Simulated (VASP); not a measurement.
# InSe (P-6m2) in VASP: single point with LDA

Aim: the single point of InSe with LDA.

Program: VASP 6.6.1. These are calculated values, not measurements. Logs are shortened: lines on timing, memory, paths and dates and some standing lists are left out, and cuts for length are marked.

**1. The structure**

It takes space group P-6m2 (No. 187, hexagonal). Conventional cell: a = 4.047 Å, b = 4.047 Å, c = 18.052 Å, α = 90.00°, β = 90.00°, γ = 120.00°. In (site symmetry 3m) has 3 Se at 2.65 Å and 1 In at 2.78 Å as nearest neighbours. In (site symmetry 3m) has 3 Se at 2.65 Å and 1 In at 2.78 Å as nearest neighbours. Se (site symmetry 3m) is surrounded by 3 In at 2.65 Å. Around Se (site symmetry 3m) lie 3 In at 2.65 Å.

Measurements of this composition are mostly on another form, of space group No. 160.

**2. Single point, LDA**

The input, INCAR:

```
PREC = Accurate
ENCUT = 520
EDIFF = 1E-7
ISMEAR = 0
SIGMA = 0.01
LREAL = False
LASPH = True
NELM = 80
ALGO = Normal
ISIF = 2
LWAVE = False
LCHARG = True
LELF = True
LVHAR = True
NBANDS = 48
LUSENCCL = False
```

The input, KPOINTS:

```
regular mesh
0
Gamma
  6 6 1
```

The input, POSCAR:

```
InSe
1.0
    4.0473293151      0.0000000000      0.0000000000
   -2.0236646576      3.5050900044      0.0000000000
    0.0000000000      0.0000000000     18.0520649100
In Se
4 4
Direct
    0.0000000000      0.0000000000      0.5771045650
    0.0000000000      0.0000000000      0.4228954350
    0.3333333333      0.6666666667      0.9228997003
    0.3333333333      0.6666666667      0.0771002997
    0.6666666667      0.3333333333      0.8531623262
    0.6666666667      0.3333333333      0.1468376738
    0.3333333333      0.6666666667      0.6468531859
    0.3333333333      0.6666666667      0.3531468141
```

Potentials or basis: VASP PAW LDA potentials, release 64 (In_d, Se).

Command:

```console
cat potpaw_LDA.64/In_d/POTCAR potpaw_LDA.64/Se/POTCAR > POTCAR
mpirun -np 1 vasp_std > vasp.out
```

OUTCAR:

```text
PREC = Accurate
   ENCUT = 520
   EDIFF = 1E-7
   ISMEAR = 0
   LREAL = False
   LASPH = True
   NELM = 80
   ISIF = 2

 ion  position               nearest neighbor table
   1  0.000  0.000  0.577-   7 2.65   7 2.65   7 2.65   2 2.78
   2  0.000  0.000  0.423-   8 2.65   8 2.65   8 2.65   1 2.78
   3  0.333  0.667  0.923-   5 2.65   5 2.65   5 2.65   4 2.78
   4  0.333  0.667  0.077-   6 2.65   6 2.65   6 2.65   3 2.78
   5  0.667  0.333  0.853-   3 2.65   3 2.65   3 2.65
   6  0.667  0.333  0.147-   4 2.65   4 2.65   4 2.65
   7  0.333  0.667  0.647-   1 2.65   1 2.65   1 2.65
   8  0.333  0.667  0.353-   2 2.65   2 2.65   2 2.65

  LATTYP: Found a hexagonal cell.
 ALAT       =     4.0473293151
 C/A-ratio  =     4.4602411874

  Lattice vectors:

 A1 = (   4.0473293151,   0.0000000000,   0.0000000000)
 A2 = (  -2.0236646576,   3.5050900044,   0.0000000000)
 A3 = (   0.0000000000,   0.0000000000,  18.0520649100)

Analysis of symmetry for initial positions (statically):
=====================================================================
 Subroutine PRICEL returns:
 Original cell was already a primitive cell.

 Routine SETGRP: Setting up the symmetry group for a
 hexagonal supercell.

 Subroutine GETGRP returns: Found 12 space group operations
 (whereof 12 operations were pure point group operations)
 out of a pool of 24 trial point group operations.

The static configuration has the point symmetry D_3h.

Analysis of symmetry for dynamics (positions and initial velocities):
=====================================================================
 Subroutine PRICEL returns:
 Original cell was already a primitive cell.

 Routine SETGRP: Setting up the symmetry group for a
 hexagonal supercell.

 Subroutine GETGRP returns: Found 12 space group operations
 (whereof 12 operations were pure point group operations)
 out of a pool of 24 trial point group operations.

The dynamic configuration has the point symmetry D_3h.

 Subroutine INISYM returns: Found 12 space group operations
 (whereof 12 operations are pure point group operations),
 and found     1 'primitive' translations

----------------------------------------------------------------------------------------

                                     Primitive cell

  volume of cell :     256.0912

  direct lattice vectors                    reciprocal lattice vectors
     4.047329315  0.000000000  0.000000000     0.247076510  0.142649689 -0.000000000
    -2.023664658  3.505090004  0.000000000     0.000000000  0.285299379  0.000000000
[... 86 lines left out ...]
   ISYM   =      2    0-nonsym 1-usesym 2-fastsym
   POTIM  = 0.5000    time-step for ionic-motion
   TEBEG  =    0.0;   TEEND  =   0.0 temperature during run
   PSTRESS=    0.0 pullay stress
   NELECT =      76.0000    total number of electrons
   NUPDOWN=      -1.0000    fix difference up-down
   EMIN   =  10.00;   EMAX   =-10.00  energy-range for DOS
   EFERMI =   0.00;   METHOD = LEGACY
   ISMEAR =     0;   SIGMA  =   0.01  broadening in eV -4-tet -1-fermi 0-gaus
   EFERMI_NEDOS =   21; number of points for ismear=-14 and -15
   IALGO  =     38    algorithm
   IMIX   =      4    mixing-type and parameters
     AMIX     =   0.40;   BMIX     =  1.00
     AMIX_MAG =   1.60;   BMIX_MAG =  1.00
  volume/ion in A,a.u.               =      32.01       216.02
  Fermi-wavevector in a.u.,A,eV,Ry     =   1.091980  2.063542 16.223849  1.192419
  Thomas-Fermi vector in A             =   2.228236
   LORBIT       =      0    0 simple, 1 ext, 2 COOP (PROOUT), +10 PAW based schemes
   GGA     = CA    functional components
   LHFCALC =     F    Hartree Fock is set to
   AEXX    =    0.0000 exact exchange contribution
   IVDW    =     0    specifies the selected vdW correction
   LEPSILON=     F    determine dielectric tensor
   LRPA    =     F    only Hartree local field effects (RPA)
 non-spin polarized calculation
 Gauss-broadening in eV      SIGMA  =   0.01
  energy-cutoff  :      520.00
  volume of cell :      256.09
 maximum number of plane-waves:      6951
   NGX = 15   NGY = 15   NGZ = 67

 number of electron      76.0000029 magnetization

 Free energy of the ion-electron system (eV)
  ---------------------------------------------------
  ext. energy  EPLUGINS =         0.00000000
  ---------------------------------------------------
  free energy    TOTEN  =       -33.10705216 eV

  energy without entropy =      -33.10705216  energy(sigma->0) =      -33.10705216

 E-fermi :   2.9392     XC(G=0):  -8.7767

 val. band max:        2.8545537001   @ k =   0.0000   0.0000   0.0000
 cond. band min:       3.3786090753   @ k =   0.0000   0.0000   0.0000
 fundamental gap:      0.5240553752
 Fermi energy:         2.9391785249

 k-point     1 :       0.0000    0.0000    0.0000
  band No.  band energies     occupation
      1     -11.6425      2.00000
      2     -11.6369      2.00000
      3     -11.4448      2.00000
      4     -11.4448      2.00000
      5     -11.4392      2.00000
      6     -11.4392      2.00000
[... 346 lines left out ...]
     47       8.6133      0.00000
     48       8.6278      0.00000

------------------------ aborting loop because EDIFF is reached ----------------------------------------

  FORCE on cell =-STRESS in cart. coord.  units (eV):
  Direction    XX          YY          ZZ          XY          YZ          ZX
  --------------------------------------------------------------------------------------
  -------------------------------------------------------------------------------------
  Total       -3.6397198     -3.6397198     -3.0149636      0.0000000     -0.0000000      0.0000000
  in kB      -22.7710958    -22.7710958    -18.8624476      0.0000000     -0.0000000      0.0000000
  external PRESSURE =     -21.4682131 kB  Pullay stress =       0.0000000 kB

 VOLUME and BASIS-vectors are now :
 -----------------------------------------------------------------------------
  energy-cutoff  :      520.00
  volume of cell :      256.09
      direct lattice vectors                 reciprocal lattice vectors
     4.047329315  0.000000000  0.000000000     0.247076510  0.142649689 -0.000000000
    -2.023664658  3.505090004  0.000000000     0.000000000  0.285299379  0.000000000
     0.000000000  0.000000000 18.052064910     0.000000000 -0.000000000  0.055395325

 POSITION                                       TOTAL-FORCE (eV/Angst)
 -----------------------------------------------------------------------------------
      0.00000      0.00000     10.41793         0.000000     -0.000000      0.026368
      0.00000      0.00000      7.63414         0.000000     -0.000000     -0.026368
     -0.00000      2.33673     16.66025        -0.000000     -0.000000     -0.025374
     -0.00000      2.33673      1.39182         0.000000     -0.000000      0.025374
      2.02366      1.16836     15.40134        -0.000000      0.000000      0.142596
      2.02366      1.16836      2.65072        -0.000000      0.000000     -0.142596
     -0.00000      2.33673     11.67704        -0.000000      0.000000     -0.142057
     -0.00000      2.33673      6.37503        -0.000000     -0.000000      0.142057
 -----------------------------------------------------------------------------------
    total drift:                               -0.000000      0.000000     -0.000000

  FREE ENERGIE OF THE ION-ELECTRON SYSTEM (eV)
  ---------------------------------------------------
  free  energy   TOTEN  =       -33.1070521580 eV

  energy  without entropy=      -33.1070521580  energy(sigma->0) =      -33.10705216
```

Run time: 44 s. Hardware: 1 × NVIDIA H100 80GB with 1 thread of AMD EPYC 7R13 (Zen 3), shared host; peak memory 1.4 GiB.

What came out:

* Free energy: -33.1071 eV
* Pressure: -2.1 GPa
* Largest force: 0.143 eV/Å
* Band gap on the k mesh: 0.52 eV, direct

Forces on the atoms (eV/Å):
```
In   0.000  0.000  0.026
In   0.000  0.000 -0.026
In   0.000  0.000 -0.025
In   0.000  0.000  0.025
Se   0.000  0.000  0.143
Se   0.000  0.000 -0.143
Se   0.000  0.000 -0.142
Se   0.000  0.000  0.142
```

Levels at points of the mesh, in eV from the valence-band top:
| k point | band 34 | band 35 | band 36 | band 37 | band 38 | band 39 | band 40 | band 41 | band 42 | band 43 |
| --- | --- | --- | --- | --- | --- | --- | --- | --- | --- | --- |
| (0.00, 0.00, 0.00) | -0.98 | -0.98 | -0.93 | -0.93 | 0.00 | 0.52 | 1.37 | 2.07 | 2.11 | 4.37 |
| (0.50, 0.00, 0.00) | -1.95 | -1.93 | -1.86 | -1.48 | -1.35 | 1.58 | 1.61 | 1.82 | 1.85 | 3.53 |

Caveat: spin-orbit coupling is left out, which moves the levels of the heavy elements. LDA gaps usually lie below the measured ones, often by a third to a half.
